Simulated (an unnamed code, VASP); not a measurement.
# Cross-check of BeTe between VASP and the unnamed code, part 2 of 2

Wanted: the spread between two codes on one cell, functional and k mesh.  The cell comes out of the VASP series on this material, whose earlier steps may have relaxed, scaled or displaced it; both programs get it as it stands.

VASP 6.6.1 and the unnamed code.

So far. Step 4 (Side by side): The walks stopped with 0.00 GPa left in the unnamed code and 0.02 GPa in VASP; each walk ends within a tolerance, so the volume difference is uncertain by about these residues over the bulk modulus, most in soft cells.

### Step 5. The unnamed code: relaxation of cell and atoms, PBEsol, spin-orbit coupling

Level of this step: the unnamed code beside VASP: Kohn-Sham DFT, plane waves, PBEsol, spin-orbit coupling (unnamed code).

The relaxed volume is the usual yardstick between codes: its relative difference is about their pressure difference at one cell divided by the bulk modulus. The cell compared in this pair holds 44.26 Å³, against 43.04 Å³ for the pair before.

The cell comes out of the VASP series on this material, whose earlier steps may have relaxed, scaled or displaced it; both programs get it as it stands.

input.yaml

```yaml
crystal:
  lattice:
    - [0.0, 2.8074713463, 2.8074713463]
    - [2.8074713463, 0.0, 2.8074713463]
    - [2.8074713463, 2.8074713463, 0.0]
  atoms:
    - { symbol: Te, position: [0.25, 0.25, 0.25] }
    - { symbol: Be, position: [0.0, 0.0, 0.0] }
hamiltonian:
  xc: pbesol
  pseudopotentials: { kind: paw_fr }
magnetization:
  noncollinear: true
  spin_orbit: true
kpoints:
  mp_grid: { grid: [6, 6, 6] }
scf:
  occupations: { method: gaussian, width: 0.03 }
relax:
  f_tol: 0.01
  max_steps: 60
  cell: { stress_tol: 0.05 }
output:
  forces: true
  stress: true
  write_density: true
  write_potential: true
  elf: true
  volumetric_format: npy
```

Started as:

```sh
$ dft run input.yaml --threads 4 --pin off --max-ram 9216MiB --backend cpu --events-out ev --progress --plain --runs-dir out
```

Numbers of over 12 decimals in the logs are rounded to 6 here.

The log of the run:

```text
[...]
non-collinear run that drives no moment, with spin-orbit: no starting moment large enough to seed its density (crystal.atoms[].spin), no starting occupations that ask for one, no magnetisation constraint and no magnetic field, so the semilocal B_xc is pinned to zero
Crystal: 2 atoms, lattice volume = 44.256 Å³
[...]
k-point 15: bands = [... 14 lower, 3.8259, 4.0984, 4.3784, 4.4225, 11.1120, 11.1196, 11.7048, 11.7827, ... 4 higher]
--- Relaxed structure (3 steps of the walk, 3 accepted, 1 SCFs on fresh bases) ---
[...]
cell:  # Å, volume = 44.0601 Å³
    - [0, 2.803314, 2.803314]
    - [2.803314, 0, 2.803314]
    - [2.803314, 2.803314, 0]
  atoms:
    - { symbol: Te, position: [0.25, 0.25, 0.25] }
    - { symbol: Be, position: [0, 0, 0] }
[key lines of the parts left out:]
SCF converged after 6 iterations
Magnetization: |M| = 0.0000 μB,  M = (+0.0000, +0.0000, +0.0000) μB
Free energy (F): -6995.197504 eV
Fermi energy:    8.562764 eV
P = ⅓ Tr σ = -0.0012 GPa (-0.012 kbar)
```

Run time: 4.1 s. Hardware: 4 threads of Intel Xeon Platinum 8375C at 2.90GHz (Ice Lake), shared host; peak memory 0.51 GiB; 14 s of CPU time.

### Step 6. VASP: relaxation of cell and atoms, PBEsol, spin-orbit coupling

The same cell, functional, mesh and smearing now go to VASP, with its own data sets and cutoff.

INCAR

```
SYSTEM = BeTe
PREC = Accurate
ENCUT = 450
EDIFF = 1E-06
NELM = 100
ISMEAR = 0
SIGMA = 0.03
LREAL = .FALSE.
ALGO = Normal
GGA = PS
LNONCOLLINEAR = .TRUE.
MAGMOM = 0 0 0 0 0 0
NBANDS = 20
GGA_COMPAT = .FALSE.
LASPH = .TRUE.
LSORBIT = .TRUE.
LORBIT = 11
LWAVE = .FALSE.
LCHARG = .FALSE.
KPAR = 2
IBRION = 2
NSW = 50
ISIF = 3
EDIFFG = -0.004
```

POSCAR

```
BeTe
1.0
    0.0000000000      2.8074713463      2.8074713463
    2.8074713463      0.0000000000      2.8074713463
    2.8074713463      2.8074713463      0.0000000000
Te Be
1 1
Direct
    0.2500000000      0.2500000000      0.2500000000
    0.0000000000      0.0000000000      0.0000000000
```

KPOINTS

```
Automatic mesh
0
Gamma
6 6 6
0 0 0
```

Potentials, in the order of the species: Te and Be (PBE family, release 64).

Started as:

```sh
$ mpirun -np 2 vasp_ncl
```

The log of the run:

```text
[banner, memory and clock lines left out]
running    2 mpi-ranks, on    1 nodes
[...]
|                                                                             |
|               ----> ADVICE to this user running VASP <----                  |
|                                                                             |
|     You enforced a specific xc type in the INCAR file but a different       |
|     [... a line on the potential file left out ...]
|     I HOPE YOU KNOW WHAT YOU ARE DOING!                                     |
|                                                                             |

 LDA part: xc-table for (Slater+PW92), standard interpolation
 POSCAR, INCAR and KPOINTS ok, starting setup
[...]
entering main loop
       N       E                     dE             d eps       ncg     rms          rms(c)
DAV:   1     0.211236073029E+02    0.21124E+02   -0.25968E+03   880   0.577E+02
DAV:   2    -0.672100492891E+01   -0.27845E+02   -0.25664E+02  1184   0.108E+02
DAV:   3    -0.841001594756E+01   -0.16890E+01   -0.16732E+01  1164   0.274E+01
DAV:   4    -0.843707957577E+01   -0.27064E-01   -0.27055E-01  1148   0.389E+00
[...]
DAV:  10    -0.829524061075E+01   -0.53250E-04   -0.79454E-05  1044   0.636E-02    0.148E-02
DAV:  11    -0.829524910872E+01   -0.84980E-05   -0.99423E-06  1044   0.218E-02    0.804E-03
DAV:  12    -0.829524948174E+01   -0.37303E-06   -0.35057E-07   932   0.426E-03
   1 F= -.82952495E+01 E0= -.82952495E+01  d E =-.829525E+01  mag=    -0.0000    -0.0000    -0.0000
[...]
reached required accuracy - stopping structural energy minimisation
```

Parts of OUTCAR (step 6):

```text
  Total        0.0030263      0.0030263      0.0030263     -0.0000000      0.0000000      0.0000000
  in kB        0.1095581      0.1095581      0.1095581     -0.0000000      0.0000000      0.0000000
  external PRESSURE =       0.1095581 kB  Pullay stress =       0.0000000 kB

 POSITION                                       TOTAL-FORCE (eV/Angst)
 -----------------------------------------------------------------------------------
      1.40374      1.40374      1.40374         0.000000      0.000000      0.000000
      0.00000      0.00000      0.00000        -0.000000     -0.000000     -0.000000
 -----------------------------------------------------------------------------------
    total drift:                                0.000000      0.000000      0.000000

  FREE ENERGIE OF THE ION-ELECTRON SYSTEM (eV)
  ---------------------------------------------------
  free  energy   TOTEN  =        -8.2952494817 eV

  energy  without entropy=       -8.2952494817  energy(sigma->0) =       -8.29524948

 magnetization (x)
# of ion       s       p       d       tot
------------------------------------------
    1        0.000   0.000  -0.000   0.000
    2       -0.000  -0.000   0.000  -0.000
--------------------------------------------------
tot         -0.000  -0.000  -0.000  -0.000

 magnetization (y)
# of ion       s       p       d       tot
------------------------------------------
    1        0.000   0.000  -0.000   0.000
    2        0.000   0.000   0.000   0.000
--------------------------------------------------
tot          0.000   0.000  -0.000   0.000

 magnetization (z)
# of ion       s       p       d       tot
------------------------------------------
    1       -0.000   0.000   0.000   0.000
    2        0.000   0.000   0.000   0.000
--------------------------------------------------
tot         -0.000   0.000   0.000   0.000

[... 1 part as in an earlier step ...]

[... 3 further parts left out ...]
[key lines of the parts left out:]
E-fermi :   5.5950
```

### Step 7. Side by side

What differs besides the data sets and the points named for the pairs above, as far as they apply: spin-orbit coupling enters by fully relativistic files in the unnamed code and inside the spheres in VASP; the data sets hold 18 valence electrons in the unnamed code (fully relativistic PAW (standard-fr) files) and 8 in VASP; the unnamed code makes its cores anew for this functional, VASP keeps those of its PBE data sets. Total energies have different zeros and are not compared.

The two programs side by side:

| quantity | unnamed code | VASP | difference |
| --- | --- | --- | --- |
| volume (Å³) | 44.06 | 44.26 | -0.44 % |
| edge a after relaxation, in the typed setting (Å) | 3.965 | 3.970 | -0.15 % |

The walks stopped with 0.00 GPa left in the unnamed code and 0.01 GPa in VASP; each walk ends within a tolerance, so the volume difference is uncertain by about these residues over the bulk modulus, most in soft cells.

### Step 8. Summary of results

* difference in volume (relaxation of cell and atoms, LDA): -0.40 %
* difference in volume (relaxation of cell and atoms, PBEsol, spin-orbit coupling): -0.44 %

The difference in volume is -0.44 % (relaxation of cell and atoms, PBEsol, spin-orbit coupling), within the 1.2 % picked in this series as the mark of a large difference, as far as the stopping tolerances let one tell. Differences of this kind measure data sets and numerical settings, not the functional's error against experiment.

[Lines on the potential files, build, host, timing and source positions are cut from VASP's logs without a mark.]

[Logs are printed without paths, hosts, clocks, repeated set-up lines and the standing remarks that a program may print on its own settings, such as how far it seeks lower states.]

[Hosts, paths, dates, database ids (printed as entryN), source tags and the programs' standing remarks are cut or masked in the printed files.]
